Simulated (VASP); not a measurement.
# CaHClO (P1) in VASP: single point with r2SCAN

Aim: the single point of CaHClO with r2SCAN.

Program: VASP 6.6.1. These are calculated values, not measurements. Logs are shortened: lines on timing, memory, paths and dates and some standing lists are left out, and cuts for length are marked.

## 1. The cell of the first run

The typed cell holds 8 atoms: a = 3.812 Å, b = 3.603 Å, c = 9.534 Å, α = 87.82°, β = 89.26°, γ = 118.30°.

## 2. Single point, r2SCAN (atoms moved at random and the cell strained at random)

Input file POSCAR:

```
CaHClO
1.0
    3.8101646095      0.1160951251      0.0230642315
   -1.8045409771      3.1175502698      0.0701074423
    0.0584665813      0.2389674361      9.5306413347
Ca H Cl O
2 2 2 2
Direct
    0.3581784919      0.6909760731     -0.0074221741
    0.6555445358      0.3281802285      0.5044801740
    0.0094815836      0.0082443709      0.1715384579
   -0.0213449335     -0.0058304382      0.6573944806
    0.3018884626      0.6451740123      0.3160676206
    0.7079519851      0.3428518072      0.8164478514
   -0.0178115558     -0.0049293163      0.0766885785
    0.0061114302     -0.0046667377      0.5684030111
```

Input file INCAR.step1:

```
SYSTEM = CaHClO
ALGO = Normal ; EDIFF = 1E-4
ENCUT = 520 ; GGA = PE
ISMEAR = 0 ; LASPH = .True.
LCHARG = .False. ; LREAL = .False.
LWAVE = .True. ; NBANDS = 34
NELM = 60 ; PREC = Accurate
SIGMA = 0.02
```

Input file INCAR.step2:

```
SYSTEM = CaHClO
ALGO = Normal ; EDIFF = 1E-7
ENCUT = 520 ; ISIF = 2
ISMEAR = 0 ; ISTART = 1
LASPH = .True. ; LCHARG = .False.
LMIXTAU = .True. ; LREAL = .False.
LWAVE = .False. ; METAGGA = R2SCAN
NBANDS = 34 ; NELM = 60
PREC = Accurate ; SIGMA = 0.02
```

Input file KPOINTS:

```
k-points
0
Gamma
  6 6 4
  0 0 0
```

Potentials or basis: VASP PAW PBE potentials, release 64 (Ca_sv, H, Cl, O).

Started as:

```
$ cat potpaw_PBE.64/Ca_sv/POTCAR potpaw_PBE.64/H/POTCAR potpaw_PBE.64/Cl/POTCAR potpaw_PBE.64/O/POTCAR > POTCAR
$ cp INCAR.step1 INCAR
$ mpirun -np 1 vasp_std > vasp.out
$ cp INCAR.step2 INCAR
$ mpirun -np 1 vasp_std > vasp.out
```

OUTCAR:

```text
SYSTEM = CaHClO
   EDIFF = 1E-7
   ENCUT = 520
   ISIF = 2
   ISMEAR = 0
   ISTART = 1
   LASPH = .True.
   LREAL = .False.
   METAGGA = R2SCAN
   NELM = 60
   PREC = Accurate

 ion  position               nearest neighbor table
   1  0.358  0.691  0.993-   7 2.27   7 2.32   7 2.33   6 2.60   6 2.80   6 2.80
   2  0.656  0.328  0.504-   8 2.24   8 2.24   8 2.25   5 2.77   5 2.78   5 2.89
   3  0.009  0.008  0.172-   7 0.91
   4  0.979  0.994  0.657-   8 0.85
   5  0.302  0.645  0.316-   2 2.77   2 2.78   2 2.89
   6  0.708  0.343  0.816-   1 2.60   1 2.80   1 2.80
   7  0.982  0.995  0.077-   3 0.91   1 2.27   1 2.32   1 2.33
   8  0.006  0.995  0.568-   4 0.85   2 2.24   2 2.24   2 2.25

  LATTYP: Found a triclinic cell.
 ALAT       =     6.3564754916
 B/A-ratio  =     0.5988015151
 C/A-ratio  =     1.8150118158
 COS(alpha) =     0.0051697939
 COS(beta)  =     0.2867264767
 COS(gamma) =     0.8661502544

  Lattice vectors:

 A1 = (  -0.2010826553,  -6.3511956647,  -0.1632791161)
 A2 = (  -2.0056236324,  -3.2336453949,  -0.0931716738)
 A3 = (   5.5562390053,  -3.2404225808,  -9.5776845455)

Analysis of symmetry for initial positions (statically):
=====================================================================
 Subroutine PRICEL returns:
 Original cell was already a primitive cell.

 Routine SETGRP: Setting up the symmetry group for a
 triclinic supercell.

 Subroutine GETGRP returns: Found  1 space group operations
 (whereof  1 operations were pure point group operations)
 out of a pool of  2 trial point group operations.

The static configuration has the point symmetry C_1 .

Analysis of symmetry for dynamics (positions and initial velocities):
=====================================================================
 Subroutine PRICEL returns:
 Original cell was already a primitive cell.

 Routine SETGRP: Setting up the symmetry group for a
 triclinic supercell.

 Subroutine GETGRP returns: Found  1 space group operations
 (whereof  1 operations were pure point group operations)
 out of a pool of  2 trial point group operations.

The dynamic configuration has the point symmetry C_1 .

 Subroutine INISYM returns: Found  1 space group operations
 (whereof  1 operations are pure point group operations),
 and found     1 'primitive' translations

----------------------------------------------------------------------------------------

                                     Primitive cell

  volume of cell :     115.1277

  direct lattice vectors                    reciprocal lattice vectors
     3.810164610  0.116095125  0.023064232     0.257935266  0.149421280 -0.005328856
    -1.804540977  3.117550270  0.070107442    -0.009562852  0.315405905 -0.007849696
     0.058466581  0.238967436  9.530641335    -0.000553861 -0.002681728  0.104995372

  length of vectors
     3.812002674  3.602832618  9.533816027     0.298137078  0.315648461  0.105031074

  position of ions in fractional coordinates (direct lattice)
     0.358178492  0.690976073  0.992577826
     0.655544536  0.328180229  0.504480174
     0.009481584  0.008244371  0.171538458
     0.978655066  0.994169562  0.657394481
     0.301888463  0.645174012  0.316067621
     0.707951985  0.342851807  0.816447851
     0.982188444  0.995070684  0.076688578
     0.006111430  0.995333262  0.568403011

  ion indices of the primitive-cell ions
   primitive index   ion index
                 1           1
                 2           2
                 3           3
                 4           4
                 5           5
                 6           6
                 7           7
                 8           8

----------------------------------------------------------------------------------------

 KPOINTS: k-points

Automatic generation of k-mesh.
 Grid dimensions read from file:
 generate k-points for:    6    6    4

 Generating k-lattice:

  Cartesian coordinates                     Fractional coordinates (reciprocal lattice)
     0.042989211  0.024903547 -0.000888143     0.166666667  0.000000000  0.000000000
    -0.001593809  0.052567651 -0.001308283    -0.000000000  0.166666667 -0.000000000
    -0.000138465 -0.000670432  0.026248843    -0.000000000  0.000000000  0.250000000

  Length of vectors
     0.049689513  0.052608077  0.026257768

  Shift w.r.t. Gamma in fractional coordinates (k-lattice)
     0.000000000  0.000000000  0.000000000

 Subroutine IBZKPT returns following result:
 ===========================================

 Found     76 irreducible k-points:

 Following reciprocal coordinates:
            Coordinates               Weight
  0.000000  0.000000  0.000000      1.000000
  0.166667  0.000000 -0.000000      2.000000
  0.333333  0.000000  0.000000      2.000000
  0.500000  0.000000  0.000000      1.000000
  0.000000  0.166667  0.000000      2.000000
  0.166667  0.166667  0.000000      2.000000
[... 16 lines left out ...]
  0.333333 -0.000000  0.250000      2.000000
  0.500000  0.000000  0.250000      2.000000
 [... further k-points ...]
   k-points           NKPTS =     76   k-points in BZ     NKDIM =     76   number of bands    NBANDS=     34
   number of dos      NEDOS =    301   number of ions     NIONS =      8
   total plane-waves  NPLWV =  56448
   dimension x,y,z NGX =    28 NGY =   28 NGZ =   72
   dimension x,y,z NGXF=    56 NGYF=   56 NGZF=  144
   ions per type =               2   2   2   2
   NGX,Y,Z   is equivalent  to a cutoff of  12.21, 12.92, 12.56 a.u.
   NGXF,Y,Z  is equivalent  to a cutoff of  24.42, 25.84, 25.11 a.u.
 SYSTEM =  CaHClO
   PREC   = accura    normal or accurate (medium, high low for compatibility)
   ISTART =      1    job   : 0-new  1-cont  2-samecut
   ICHARG =      0    charge: 1-file 2-atom 10-const
   ISPIN  =      1    spin polarized calculation?
   LNONCOLLINEAR =      F non collinear calculations
   LSORBIT =      F    spin-orbit coupling
   LASPH  =      T    aspherical Exc in radial PAW
   ENCUT  =  520.0 eV  38.22 Ry    6.18 a.u.   7.09  6.70 17.73*2*pi/ulx,y,z
   NELM   =     60;   NELMIN=  2; NELMDL=  0     # of ELM steps
   EDIFF  = 0.1E-06   stopping-criterion for ELM
   LREAL  =      F    real-space projection
   EDIFFG = 0.1E-05   stopping-criterion for IOM
   NSW    =      0    number of steps for IOM
   IBRION =     -1    ionic relax: 0-MD 1-quasi-New 2-CG
   NFREE  =      0    steps in history (QN), initial steepest desc. (CG)
   ISIF   =      2    stress and relaxation
   ISYM   =      2    0-nonsym 1-usesym 2-fastsym
   POTIM  = 0.5000    time-step for ionic-motion
   TEBEG  =    0.0;   TEEND  =   0.0 temperature during run
   PSTRESS=    0.0 pullay stress
   NELECT =      48.0000    total number of electrons
   NUPDOWN=      -1.0000    fix difference up-down
   EMIN   =  10.00;   EMAX   =-10.00  energy-range for DOS
   EFERMI =   0.00;   METHOD = LEGACY
   ISMEAR =     0;   SIGMA  =   0.02  broadening in eV -4-tet -1-fermi 0-gaus
   EFERMI_NEDOS =   21; number of points for ismear=-14 and -15
   IALGO  =     38    algorithm
   IMIX   =      4    mixing-type and parameters
     AMIX     =   0.40;   BMIX     =  1.00
     AMIX_MAG =   1.60;   BMIX_MAG =  1.00
  volume/ion in A,a.u.               =      14.39        97.12
  Fermi-wavevector in a.u.,A,eV,Ry     =   1.223006  2.311146 20.350830  1.495744
  Thomas-Fermi vector in A             =   2.358132
   LORBIT       =      0    0 simple, 1 ext, 2 COOP (PROOUT), +10 PAW based schemes
   METAGGA = R2SCAN    functional components
   LHFCALC =     F    Hartree Fock is set to
   AEXX    =    0.0000 exact exchange contribution
   IVDW    =     0    specifies the selected vdW correction
   LEPSILON=     F    determine dielectric tensor
   LRPA    =     F    only Hartree local field effects (RPA)
 non-spin polarized calculation
 Gauss-broadening in eV      SIGMA  =   0.02
  energy-cutoff  :      520.00
  volume of cell :      115.13
 maximum number of plane-waves:      3135
   NGX = 15   NGY = 13   NGZ = 35

 number of electron      48.0000005 magnetization

 Free energy of the ion-electron system (eV)
  ---------------------------------------------------
  ext. energy  EPLUGINS =         0.00000000
  ---------------------------------------------------
  free energy    TOTEN  =       -62.72167309 eV

  energy without entropy =      -62.72167309  energy(sigma->0) =      -62.72167309

 E-fermi :   0.8477     XC(G=0):  -9.8646

 val. band max:        0.7636816221   @ k =   0.0000   0.0000   0.0000
 cond. band min:       6.8444278608   @ k =   0.0000   0.0000   0.0000
 fundamental gap:      6.0807462387
 Fermi energy:         0.8476500214

 k-point     1 :       0.0000    0.0000    0.0000
  band No.  band energies     occupation
      1     -38.2717      2.00000
      2     -38.1621      2.00000
      3     -19.2523      2.00000
      4     -18.8827      2.00000
      5     -18.3543      2.00000
      6     -18.3428      2.00000
[... 26 lines left out ...]
     33       9.8991      0.00000
     34      10.2085      0.00000

 k-point     2 :       0.1667    0.0000   -0.0000
  band No.  band energies     occupation
      1     -38.2663      2.00000
      2     -38.1560      2.00000
      3     -19.4059      2.00000
      4     -18.9262      2.00000
      5     -18.5070      2.00000
      6     -18.4122      2.00000
[... 26 lines left out ...]
     33       9.8951      0.00000
     34      10.2510      0.00000

 k-point     3 :       0.3333    0.0000    0.0000
  band No.  band energies     occupation
      1     -38.2556      2.00000
      2     -38.1438      2.00000
      3     -19.7016      2.00000
      4     -19.1354      2.00000
      5     -18.5538      2.00000
      6     -18.4401      2.00000
[... 26 lines left out ...]
     33      10.2118      0.00000
     34      10.3779      0.00000
[... 704 lines left out ...]
 k-point    23 :       0.3333   -0.0000    0.2500
  band No.  band energies     occupation
      1     -38.2556      2.00000
      2     -38.1438      2.00000
      3     -19.7015      2.00000
      4     -19.1358      2.00000
      5     -18.5528      2.00000
      6     -18.4407      2.00000
[... 26 lines left out ...]
     33      10.2288      0.00000
     34      10.4152      0.00000

 k-point    24 :       0.5000    0.0000    0.2500
  band No.  band energies     occupation
      1     -38.2502      2.00000
      2     -38.1377      2.00000
      3     -19.8355      2.00000
      4     -19.2564      2.00000
      5     -18.5210      2.00000
      6     -18.4225      2.00000
[... 26 lines left out ...]
     33      10.2156      0.00000
     34      10.3458      0.00000

 [... further k-points ...]

------------------------ aborting loop because EDIFF is reached ----------------------------------------

  FORCE on cell =-STRESS in cart. coord.  units (eV):
  Direction    XX          YY          ZZ          XY          YZ          ZX
  --------------------------------------------------------------------------------------
  -------------------------------------------------------------------------------------
  Total        3.9473226      6.0164062     14.4478580     -1.0419926     -1.4988309     -0.5327983
  in kB       54.9329962     83.7274402    201.0639123    -14.5009119    -20.8585110     -7.4146992
  external PRESSURE =     113.2414496 kB  Pullay stress =       0.0000000 kB

 VOLUME and BASIS-vectors are now :
 -----------------------------------------------------------------------------
  energy-cutoff  :      520.00
  volume of cell :      115.13
      direct lattice vectors                 reciprocal lattice vectors
     3.810164610  0.116095125  0.023064232     0.257935266  0.149421280 -0.005328856
    -1.804540977  3.117550270  0.070107442    -0.009562852  0.315405905 -0.007849696
     0.058466581  0.238967436  9.530641335    -0.000553861 -0.002681728  0.104995372

 POSITION                                       TOTAL-FORCE (eV/Angst)
 -----------------------------------------------------------------------------------
      0.17586      2.43293      9.51661        -0.218767     -0.526970      1.082673
      1.93501      1.21978      4.84615         0.005580     -0.088907     -0.826402
      0.03128      0.06780      1.63567         0.218061      0.109221      3.355856
      1.97325      3.37009      6.35766        -0.848903      0.063842      8.936703
      0.00448      2.12194      3.06452         0.161844      0.246118      0.029472
      2.12646      1.34615      7.82164        -0.165171      0.365505     -0.584963
      1.95114      3.23454      0.82331         0.025091     -0.063648     -3.859745
     -1.73960      3.23954      5.48717         0.822264     -0.105161     -8.133593
 -----------------------------------------------------------------------------------
    total drift:                                0.000515     -0.001373      0.003412

  FREE ENERGIE OF THE ION-ELECTRON SYSTEM (eV)
  ---------------------------------------------------
  free  energy   TOTEN  =       -62.7216730863 eV

  energy  without entropy=      -62.7216730863  energy(sigma->0) =      -62.72167309
```

Run time: 9 min. Hardware: 1 thread of Intel Xeon 6975P-C (Granite Rapids), shared host; peak memory 0.43 GiB.

What came out:

```yaml
Free_energy: -62.7217 eV
Pressure: 11.3 GPa
Largest_force: 8.977 eV/Å
Band_gap_on_the_k_mesh: 6.08 eV
```

Forces on the atoms (eV/Å):
```
Ca  -0.219 -0.527  1.083
Ca   0.006 -0.089 -0.826
H    0.218  0.109  3.356
H   -0.849  0.064  8.937
Cl   0.162  0.246  0.029
Cl  -0.165  0.366 -0.585
O    0.025 -0.064 -3.860
O    0.822 -0.105 -8.134
```

Caveat: the cell differs from its parent crystal (atoms moved at random and the cell strained at random); the cell stands under pressure; the PAW data sets were made with another functional, which shifts forces and pressure a little. A k mesh can miss the band edges.
